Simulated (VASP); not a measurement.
# CaSb2: the relaxed cell at several levels, part 2 of 3

Aim: relax CaSb2 with several functionals and dispersion schemes, and compare the cells. LASPH is on for some levels and off for others; the table marks which. The start is a computed cell from the Materials Project.

VASP 6.6.1, plane waves and PAW; the level of theory is named at each step.

Still holding for the runs below: The k-mesh is coarse for a metal.

So far. Step 2 (Relaxation with LDA): It ends with a largest force of 0.008 eV/Å and a pressure of -0.02 GPa.

### 3. Relaxation with PBEsol

This step: PBEsol; plane waves and PAW (Ca_sv, Sb) (VASP 6.6.1).

PBEsol restores the gradient expansion of exchange and is tuned for the cells of solids.

INCAR

```
SYSTEM = CaSb2
PREC = Accurate
ENCUT = 520
EDIFF = 1E-06
NELM = 100
ISMEAR = -1
SIGMA = 0.05
LREAL = .FALSE.
ALGO = Normal
GGA = PS
NBANDS = 26
LORBIT = 11
LWAVE = .FALSE.
LCHARG = .FALSE.
KPAR = 4
IBRION = 2
NSW = 60
ISIF = 3
EDIFFG = -0.01
```

POSCAR

```
CaSb2
1.0
    4.6967320623      0.0000000000      0.0000000000
    0.0000000000      4.2708039100      0.0000000000
   -2.0292980619      0.0000000000      8.7693030101
Ca Sb
2 4
Direct
    0.4092876500      0.2500000000      0.2877824600
    0.5907123500      0.7500000000      0.7122175400
    0.8003916700      0.2500000000      0.0194731400
    0.1996083300      0.7500000000      0.9805268600
    0.0499896000      0.2500000000      0.6169717100
    0.9500104000      0.7500000000      0.3830282900
```

KPOINTS

```
Automatic mesh
0
Gamma
6 6 3
0 0 0
```

The projector-augmented-wave data sets are Ca_sv and Sb (PBE family, release 64).

Launch:

```
$ mpirun -np 4 vasp_std
```

Log:

```text
[banner, memory and clock lines left out]
running    4 mpi-ranks, on    1 nodes
 distrk:  each k-point on    1 cores,    4 groups
 distr:  one band on    1 cores,    1 groups

 POSCAR found type information on POSCAR CaSb
 POSCAR found :  2 types and       6 ions
 [... a notice as in an earlier step ...]

 LDA part: xc-table for (Slater+PW92), standard interpolation
 POSCAR, INCAR and KPOINTS ok, starting setup
 FFT: planning ... GRIDC
 FFT: planning ... GRID_SOFT
 FFT: planning ... GRID
 WAVECAR not read
 entering main loop
       N       E                     dE             d eps       ncg     rms          rms(c)
DAV:   1     0.297162523302E+03    0.29716E+03   -0.16873E+04  2080   0.132E+03
DAV:   2    -0.354957637197E+01   -0.30071E+03   -0.29709E+03  2308   0.332E+02
DAV:   3    -0.251280512593E+02   -0.21578E+02   -0.21317E+02  3396   0.731E+01
DAV:   4    -0.264295384182E+02   -0.13015E+01   -0.12956E+01  3288   0.157E+01
DAV:   5    -0.264951593498E+02   -0.65621E-01   -0.65610E-01  3176   0.279E+00    0.649E+00
DAV:   6    -0.263798409154E+02    0.11532E+00   -0.18393E-01  2856   0.250E+00    0.397E+00
DAV:   7    -0.263470412147E+02    0.32800E-01   -0.18289E-01  2766   0.285E+00    0.249E-01
DAV:   8    -0.263435731327E+02    0.34681E-02   -0.27109E-02  2620   0.882E-01    0.107E-01
DAV:   9    -0.263437441912E+02   -0.17106E-03   -0.20833E-03  3652   0.208E-01    0.534E-02
DAV:  10    -0.263437494834E+02   -0.52922E-05   -0.16233E-04  2742   0.781E-02    0.201E-02
DAV:  11    -0.263437580909E+02   -0.86075E-05   -0.19823E-05  3080   0.267E-02    0.540E-03
DAV:  12    -0.263437578939E+02    0.19697E-06   -0.26959E-06  2320   0.881E-03
   1 F= -.26343758E+02 E0= -.26339370E+02  d E =-.263438E+02
 curvature:   0.00 expect dE= 0.000E+00 dE for cont linesearch  0.000E+00
 trial: gam= 0.00000 g(F)=  0.115E-01 g(S)=  0.969E-01 ort = 0.000E+00 (trialstep = 0.100E+01)
 search vector abs. value=  0.108E+00
 bond charge predicted
       N       E                     dE             d eps       ncg     rms          rms(c)
DAV:   1    -0.267607152700E+02   -0.41696E+00   -0.11585E+01  2428   0.244E+01    0.327E+00
DAV:   2    -0.265121776319E+02    0.24854E+00   -0.95247E-01  3006   0.664E+00    0.203E+00
DAV:   3    -0.264017421109E+02    0.11044E+00   -0.58926E-01  3334   0.498E+00    0.658E-01
DAV:   4    -0.264007763750E+02    0.96574E-03   -0.78857E-02  2862   0.170E+00    0.296E-01
DAV:   5    -0.264028105655E+02   -0.20342E-02   -0.58488E-03  3348   0.389E-01    0.132E-01
DAV:   6    -0.264033446332E+02   -0.53407E-03   -0.91837E-04  3916   0.130E-01    0.700E-02
DAV:   7    -0.264034315188E+02   -0.86886E-04   -0.12802E-04  4054   0.527E-02    0.121E-02
DAV:   8    -0.264034349940E+02   -0.34752E-05   -0.12682E-05  3086   0.197E-02    0.782E-03
DAV:   9    -0.264034344291E+02    0.56488E-06   -0.89420E-07  1704   0.583E-03
   2 F= -.26403434E+02 E0= -.26399626E+02  d E =-.596765E-01
[... from here on, the cycles between the ionic steps are left out ...]
   3 F= -.26403739E+02 E0= -.26399934E+02  d E =-.599816E-01
   4 F= -.26433257E+02 E0= -.26428681E+02  d E =-.295174E-01
   5 F= -.26455336E+02 E0= -.26448069E+02  d E =-.515962E-01
   6 F= -.26465819E+02 E0= -.26458659E+02  d E =-.104832E-01
   7 F= -.26468994E+02 E0= -.26461907E+02  d E =-.136586E-01
   8 F= -.26474911E+02 E0= -.26468019E+02  d E =-.591680E-02
   9 F= -.26476129E+02 E0= -.26469359E+02  d E =-.713493E-02
  10 F= -.26477392E+02 E0= -.26470473E+02  d E =-.126306E-02
  11 F= -.26478390E+02 E0= -.26471141E+02  d E =-.226036E-02
  12 F= -.26479156E+02 E0= -.26471886E+02  d E =-.766354E-03
  13 F= -.26479490E+02 E0= -.26472240E+02  d E =-.110022E-02
  14 F= -.26479592E+02 E0= -.26472323E+02  d E =-.120262E-02
  15 F= -.26480096E+02 E0= -.26472906E+02  d E =-.504136E-03
  16 F= -.26480219E+02 E0= -.26473100E+02  d E =-.627258E-03
  17 F= -.26480751E+02 E0= -.26473648E+02  d E =-.531531E-03
  18 F= -.26481882E+02 E0= -.26474842E+02  d E =-.166293E-02
  19 F= -.26482154E+02 E0= -.26475334E+02  d E =-.193468E-02
  20 F= -.26482357E+02 E0= -.26475434E+02  d E =-.213765E-02
  21 F= -.26482549E+02 E0= -.26475599E+02  d E =-.192161E-03
  22 F= -.26482712E+02 E0= -.26475768E+02  d E =-.354373E-03
  23 F= -.26482903E+02 E0= -.26475871E+02  d E =-.191740E-03
 trial-energy change:   -0.000192  1 .order   -0.000191   -0.000543    0.000161
 step:   1.7396(harm=  1.7396)  dis= 0.00431  next Energy=   -26.482921 (dE=-0.210E-03)
 bond charge predicted
       N       E                     dE             d eps       ncg     rms          rms(c)
DAV:   1    -0.264829628525E+02   -0.60014E-04   -0.15249E-02  2080   0.836E-01    0.537E-02
DAV:   2    -0.264829482977E+02    0.14555E-04   -0.52174E-04  2824   0.172E-01    0.301E-02
DAV:   3    -0.264829231640E+02    0.25134E-04   -0.53414E-05  2980   0.506E-02    0.504E-03
DAV:   4    -0.264829229715E+02    0.19249E-06   -0.83222E-06  3250   0.142E-02
  24 F= -.26482923E+02 E0= -.26475911E+02  d E =-.211452E-03
 curvature:  -2.22 expect dE=-0.559E-04 dE for cont linesearch -0.849E-07
 trial: gam= 0.10401 g(F)=  0.116E-04 g(S)=  0.135E-04 ort =-0.485E-05 (trialstep = 0.215E+01)
 search vector abs. value=  0.308E-04
 reached required accuracy - stopping structural energy minimisation
```

Elapsed: 12 min, on 4 MPI ranks of AMD EPYC 7R43, shared host; peak memory 1.4 GiB; 49 min of CPU time.

Parts of OUTCAR (step 3):

```text
 Found     40 irreducible k-points:

   NELECT =      40.0000    total number of electrons

 E-fermi :   6.6594

 k-point     1 :       0.0000    0.0000    0.0000
  band No.  band energies     occupation
    ...
     15       3.8022      2.00000
     16       4.3462      2.00000
     17       4.3909      2.00000
     18       4.4906      2.00000
     19       6.0382      1.99999
     20       6.9948      0.00244
     21       7.3187      0.00000
     22       7.7082      0.00000
     23       8.2979      0.00000
     24       8.5330      0.00000
    ...

 k-point     2 :       0.1667    0.0000   -0.0000
  band No.  band energies     occupation
    ...
     16       4.0679      2.00000
     17       4.5627      2.00000
     18       4.6193      2.00000
     19       5.9934      2.00000
     20       6.4381      1.97634
     21       7.2460      0.00002
     22       7.3111      0.00000
     23       8.6059      0.00000
     24       8.9543      0.00000
     25       9.1454      0.00000
    ...

  Total        0.0220578     -0.0142264     -0.0267793      0.0000000      0.0000000     -0.0117083
  in kB        0.2165019     -0.1396347     -0.2628441      0.0000000      0.0000000     -0.1149190
  external PRESSURE =      -0.0619923 kB  Pullay stress =       0.0000000 kB

  energy-cutoff  :      520.00
  volume of cell :      163.23
      direct lattice vectors                 reciprocal lattice vectors
     4.553425160  0.000000000 -0.081984508     0.220613148  0.000000000  0.055442897
     0.000000000  4.275321743  0.000000000     0.000000000  0.233900525  0.000000000
    -2.116842224  0.000000000  8.423139021     0.002147283  0.000000000  0.119260225

 POSITION                                       TOTAL-FORCE (eV/Angst)
 -----------------------------------------------------------------------------------
      1.18430      1.06883      2.45415         0.002385      0.000000     -0.005423
      1.25229      3.20649      5.88700        -0.002385      0.000000      0.005423
      3.42013      1.06883      0.04386        -0.000752      0.000000      0.002172
     -0.98355      3.20649      8.29730         0.000752     -0.000000     -0.002172
     -1.03372      1.06883      5.24639         0.008873      0.000000     -0.001244
      3.47031      3.20649      3.09476        -0.008873      0.000000      0.001244
 -----------------------------------------------------------------------------------
    total drift:                                0.000000      0.000000     -0.000000

  FREE ENERGIE OF THE ION-ELECTRON SYSTEM (eV)
  ---------------------------------------------------
  free  energy   TOTEN  =       -26.4829229715 eV

  energy  without entropy=      -26.4688999234  energy(sigma->0) =      -26.47591145

 total charge
# of ion       s       p       d       tot
------------------------------------------
    1        2.033   5.838   0.301   8.173
    2        2.033   5.838   0.301   8.173
    3        1.196   1.186   0.030   2.412
    4        1.196   1.186   0.030   2.412
    5        1.187   1.243   0.028   2.457
    6        1.187   1.243   0.028   2.457
--------------------------------------------------
tot          8.832  16.535   0.716  26.083

[... 9 parts as in an earlier step ...]

[... 5 further parts left out ...]
```

The PAW data sets were made with PBE, which is usual practice but a small mismatch for other functionals.

The steps of the relaxation (22 of 24):

| step | energy less that of the first step (eV) | largest force (eV/Å) | pressure (GPa) | volume (Å³) |
| --- | --- | --- | --- | --- |
| 1 | 0.0000 | 0.3165 | -1.80 | 175.90 |
| 2 | -0.0597 | 0.4278 | 0.23 | 167.63 |
| 3 | -0.0600 | 0.4349 | 0.40 | 167.01 |
| 4 | -0.0895 | 0.2548 | 0.28 | 165.99 |
| 5 | -0.1116 | 0.1743 | 0.21 | 163.81 |
| 6 | -0.1221 | 0.1207 | -0.19 | 164.80 |
| 8 | -0.1312 | 0.0702 | -0.22 | 164.48 |
| 9 | -0.1324 | 0.0684 | 0.04 | 163.60 |
| 10 | -0.1336 | 0.0564 | 0.04 | 163.55 |
| 11 | -0.1346 | 0.0580 | 0.03 | 163.45 |
| 12 | -0.1354 | 0.0387 | -0.04 | 163.58 |
| 13 | -0.1357 | 0.0434 | -0.19 | 163.86 |
| 14 | -0.1358 | 0.0330 | -0.14 | 163.77 |
| 15 | -0.1363 | 0.0350 | -0.02 | 163.36 |
| 16 | -0.1365 | 0.0388 | 0.08 | 163.01 |
| 17 | -0.1370 | 0.0371 | 0.08 | 163.00 |
| 19 | -0.1384 | 0.0377 | 0.10 | 162.90 |
| 20 | -0.1386 | 0.0221 | 0.09 | 162.93 |
| 21 | -0.1388 | 0.0120 | -0.18 | 163.79 |
| 22 | -0.1390 | 0.0106 | -0.07 | 163.44 |
| 23 | -0.1391 | 0.0129 | 0.02 | 163.17 |
| 24 | -0.1392 | 0.0090 | -0.01 | 163.23 |

| cell as run | before | after | change |
| --- | --- | --- | --- |
| a (Å) | 4.697 | 4.554 | -3.0 % |
| b (Å) | 4.271 | 4.275 | +0.1 % |
| c (Å) | 9.001 | 8.685 | -3.5 % |
| β (°) | 103.03 | 105.14 | +2.0 % |
| volume (Å³/atom) | 29.32 | 27.21 | -7.2 % |

The atoms that moved most (Å, as changes of fractional coordinates times the final cell):

| atom | dx | dy | dz | length |
| --- | --- | --- | --- | --- |
| Sb4 | 0.183 | 0.000 | 0.055 | 0.191 |
| Sb3 | -0.183 | 0.000 | -0.055 | 0.191 |
| Ca2 | 0.070 | 0.000 | -0.064 | 0.095 |
| Ca1 | -0.070 | 0.000 | 0.064 | 0.095 |
| Sb5 | 0.045 | 0.000 | 0.054 | 0.070 |
| Sb6 | -0.045 | 0.000 | -0.054 | 0.070 |

Final coordinates:

```
Ca Sb
1.0
     4.55343    0.00000   -0.08198
     0.00000    4.27532    0.00000
    -2.11684    0.00000    8.42314
Ca Sb
2 4
Direct
  0.39734 0.25000 0.29523
  0.60266 0.75000 0.70477
  0.75696 0.25000 0.01257
  0.24304 0.75000 0.98743
  0.06282 0.25000 0.62347
  0.93718 0.75000 0.37653
```

Numbers from this step:

```
free energy (TOTEN)             : -26.48 eV
energy at zero smearing         : -26.48 eV
Fermi energy                    : 6.659 eV
pressure                        : -0.006199 GPa
SCF cycles over all ionic steps : 163
```

It ends at 27.21 Å³/atom, -7.2 % from the start, with -0.01 GPa left.

### 4. Relaxation with r2SCAN

This step: r2SCAN; plane waves and PAW (Ca_sv, Sb) (VASP 6.6.1).

r2SCAN adds the kinetic-energy density, costs more than a GGA and is run with LASPH.

INCAR: that of step 3 with these lines changed.

```diff
@@ -9,3 +9,4 @@
 ALGO = Normal
-GGA = PS
+METAGGA = R2SCAN
+LASPH = .TRUE.
 NBANDS = 26
```

POSCAR is that of step 3.

KPOINTS is that of step 3.

Launch:

```
$ mpirun -np 4 vasp_std
```

Log:

```text
[banner, memory and clock lines left out]
running    4 mpi-ranks, on    1 nodes
[...]
[... a notice as in an earlier step ...]

 LDA part: xc-table for (None), standard interpolation
 POSCAR, INCAR and KPOINTS ok, starting setup
[...]
entering main loop
       N       E                     dE             d eps       ncg     rms          rms(c)
DAV:   1     0.211177234281E+03    0.21118E+03   -0.17506E+04  2080   0.137E+03
DAV:   2    -0.102348433140E+03   -0.31353E+03   -0.30979E+03  2302   0.345E+02
DAV:   3    -0.125405421058E+03   -0.23057E+02   -0.22772E+02  3414   0.763E+01
DAV:   4    -0.127180060846E+03   -0.17746E+01   -0.17607E+01  3440   0.174E+01
[...]
DAV:  12    -0.121151615903E+03   -0.43553E-05   -0.31083E-05  2712   0.389E-02    0.449E-03
DAV:  13    -0.121151617415E+03   -0.15121E-05   -0.14470E-06  2086   0.798E-03    0.253E-03
DAV:  14    -0.121151617975E+03   -0.55955E-06   -0.29347E-07  1482   0.396E-03
   1 F= -.12115162E+03 E0= -.12114779E+03  d E =-.121152E+03
[... from here on, the cycles between the ionic steps are left out ...]
   2 F= -.12115409E+03 E0= -.12115050E+03  d E =-.246949E-02
   3 F= -.12115635E+03 E0= -.12115303E+03  d E =-.472843E-02
   4 F= -.12115810E+03 E0= -.12115486E+03  d E =-.175011E-02
   5 F= -.12115960E+03 E0= -.12115659E+03  d E =-.325515E-02
   6 F= -.12116083E+03 E0= -.12115788E+03  d E =-.122514E-02
   7 F= -.12116095E+03 E0= -.12115801E+03  d E =-.134508E-02
   8 F= -.12116137E+03 E0= -.12115837E+03  d E =-.420846E-03
   9 F= -.12116168E+03 E0= -.12115854E+03  d E =-.733163E-03
  10 F= -.12116174E+03 E0= -.12115861E+03  d E =-.614716E-04
  11 F= -.12116177E+03 E0= -.12115865E+03  d E =-.912055E-04
[...]
reached required accuracy - stopping structural energy minimisation
```

Elapsed: 21 min, on 4 MPI ranks; peak memory 1.5 GiB; 84 min of CPU time.

OUTCAR, selected parts (step 4):

```text
  Total        0.0046755     -0.0424373     -0.0344122      0.0000000      0.0000000      0.0092981
  in kB        0.0429133     -0.3895067     -0.3158490      0.0000000      0.0000000      0.0853417
  external PRESSURE =      -0.2208141 kB  Pullay stress =       0.0000000 kB

 POSITION                                       TOTAL-FORCE (eV/Angst)
 -----------------------------------------------------------------------------------
      1.30397      1.05914      2.50869         0.006375      0.000000     -0.006770
      1.26642      3.17742      6.27346        -0.006375      0.000000      0.006770
      3.65061      1.05914      0.10375        -0.000172      0.000000      0.003935
     -1.08022      3.17742      8.67839         0.000172     -0.000000     -0.003935
     -1.07413      1.05914      5.43689        -0.003886      0.000000     -0.008923
      3.64452      3.17742      3.34525         0.003886      0.000000      0.008923
 -----------------------------------------------------------------------------------
    total drift:                                0.000000     -0.000000     -0.000000

  FREE ENERGIE OF THE ION-ELECTRON SYSTEM (eV)
  ---------------------------------------------------
  free  energy   TOTEN  =      -121.1617709955 eV

  energy  without entropy=     -121.1555290470  energy(sigma->0) =     -121.15865002

[... 2 parts as in an earlier step ...]

[... 2 further parts left out ...]
[key lines of the parts left out:]
E-fermi :   6.2338
```

Step by step:

| step | energy less that of the first step (eV) | largest force (eV/Å) | pressure (GPa) | volume (Å³) |
| --- | --- | --- | --- | --- |
| 1 | 0.0000 | 0.1446 | -0.09 | 175.90 |
| 2 | -0.0025 | 0.1193 | -0.02 | 175.47 |
| 3 | -0.0047 | 0.0775 | 0.16 | 174.48 |
| 4 | -0.0065 | 0.0595 | 0.04 | 174.70 |
| 5 | -0.0080 | 0.0566 | -0.19 | 175.16 |
| 6 | -0.0092 | 0.0413 | -0.02 | 174.50 |
| 7 | -0.0093 | 0.0358 | 0.04 | 174.23 |
| 8 | -0.0097 | 0.0250 | 0.03 | 174.27 |
| 9 | -0.0101 | 0.0147 | 0.01 | 174.35 |
| 10 | -0.0101 | 0.0122 | 0.00 | 174.44 |
| 11 | -0.0102 | 0.0097 | -0.02 | 174.56 |

| cell as run | before | after | change |
| --- | --- | --- | --- |
| a (Å) | 4.697 | 4.678 | -0.4 % |
| b (Å) | 4.271 | 4.237 | -0.8 % |
| c (Å) | 9.001 | 9.077 | +0.8 % |
| β (°) | 103.03 | 104.00 | +0.9 % |
| volume (Å³/atom) | 29.32 | 29.09 | -0.8 % |

The atoms that moved most (Å, as changes of fractional coordinates times the final cell):

| atom | dx | dy | dz | length |
| --- | --- | --- | --- | --- |
| Sb4 | 0.053 | 0.000 | 0.031 | 0.061 |
| Sb3 | -0.053 | 0.000 | -0.031 | 0.061 |
| Ca1 | -0.004 | 0.000 | -0.013 | 0.014 |
| Ca2 | 0.004 | 0.000 | 0.013 | 0.014 |
| Sb6 | 0.008 | 0.000 | 0.008 | 0.011 |
| Sb5 | -0.008 | 0.000 | -0.008 | 0.011 |

The relaxed structure:

```cif
data_structure
_symmetry_space_group_name_H-M 'P 1'
_symmetry_Int_Tables_number 1
_cell_length_a 4.6783
_cell_length_b 4.2366
_cell_length_c 9.0768
_cell_angle_alpha 90.000
_cell_angle_beta 103.997
_cell_angle_gamma 90.000
_cell_volume 174.56
loop_
_atom_site_label
_atom_site_type_symbol
_atom_site_fract_x
_atom_site_fract_y
_atom_site_fract_z
_atom_site_occupancy
Ca1 Ca 0.40773 0.25000 0.28630 1
Ca2 Ca 0.59227 0.75000 0.71370 1
Sb3 Sb 0.78754 0.25000 0.01591 1
Sb4 Sb 0.21246 0.75000 0.98409 1
Sb5 Sb 0.04796 0.25000 0.61607 1
Sb6 Sb 0.95204 0.75000 0.38393 1
```

It ends at 29.09 Å³/atom, -0.8 % from the start, with -0.02 GPa left.

(Part 2 of 3 ends here.)

[Lines on the potential files, build, host, timing and source positions are cut from VASP's logs without a mark.]

[Logs are printed without paths, hosts, clocks, repeated set-up lines and the standing remarks that a program may print on its own settings, such as how far it seeks lower states.]

[Hosts, paths, dates, database ids (printed as entryN), source tags and the programs' standing remarks are cut or masked in the printed files.]

[A measured line is paired with the nearest computed mode of its activity, which favours agreement.]

[In band tables of VASP the shares of atoms and orbitals are scaled to a sum of 1 inside the atoms' spheres.]
